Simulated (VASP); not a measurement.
TePb2Se (strained database structure): one PBE single-point calculation in two programs

```
Te Pb Se
1.0
     2.32248    1.34088    7.57269
    -2.32248    1.34088    7.57269
     0.00000   -2.68177    7.57269
Te Pb Se
1 2 1
Direct
  0.50000 0.50000 0.50000
  0.74480 0.74480 0.74480
  0.25520 0.25520 0.25520
  0.00000 0.00000 0.00000
```

Each program uses its own PAW datasets. VASP's cell holds 40 valence electrons and the unnamed code's 60. The unnamed code's stress includes a Pulay correction; VASP's doesn't.

Cutoffs: 520 eV in VASP, 420 eV in the unnamed code. k meshes: 6×6×6 and 6×6×6.

```tsv
	VASP	unnamed code
gap between bands v and c	0.80 eV	0.80 eV
least direct gap	0.80 eV	0.80 eV
pressure	-2.9 GPa	-2.9 GPa
```

Band v is the last that the valence electrons fill when counted band by band, and c is the next. Levels in eV from the top of v, the unnamed code:

```csv
point,v−1,v,c,c+1
Γ,-0.50,-0.01,0.83,1.76
T,-0.60,-0.57,2.14,2.39
H_2,-0.94,-0.93,2.27,2.53
H_0,-0.94,-0.93,2.27,2.53
L,-1.49,-1.42,3.03,3.07
S_0,-1.41,-0.35,1.71,2.89
S_2,-1.41,-0.35,1.71,2.89
F,-0.66,0.00,0.80,1.78
```

VASP:

```json
{"point": "Γ", "v−1": "-0.49", "v": "0.00", "c": "0.84", "c+1": "1.76"}
{"point": "T", "v−1": "-0.60", "v": "-0.57", "c": "2.14", "c+1": "2.39"}
{"point": "H_2", "v−1": "-0.94", "v": "-0.93", "c": "2.27", "c+1": "2.53"}
{"point": "H_0", "v−1": "-0.94", "v": "-0.93", "c": "2.27", "c+1": "2.53"}
{"point": "L", "v−1": "-1.48", "v": "-1.41", "c": "3.04", "c+1": "3.07"}
{"point": "S_0", "v−1": "-1.41", "v": "-0.35", "c": "1.72", "c+1": "2.89"}
{"point": "S_2", "v−1": "-1.41", "v": "-0.35", "c": "1.72", "c+1": "2.89"}
{"point": "F", "v−1": "-0.65", "v": "0.00", "c": "0.80", "c+1": "1.78"}
```

The PBE single point behind this (4 atoms in its input) took 5.3 min on one MPI rank of Intel Xeon Platinum 8488C. Launch command: `mpirun -np 1 vasp_std`. The host was shared with other jobs.
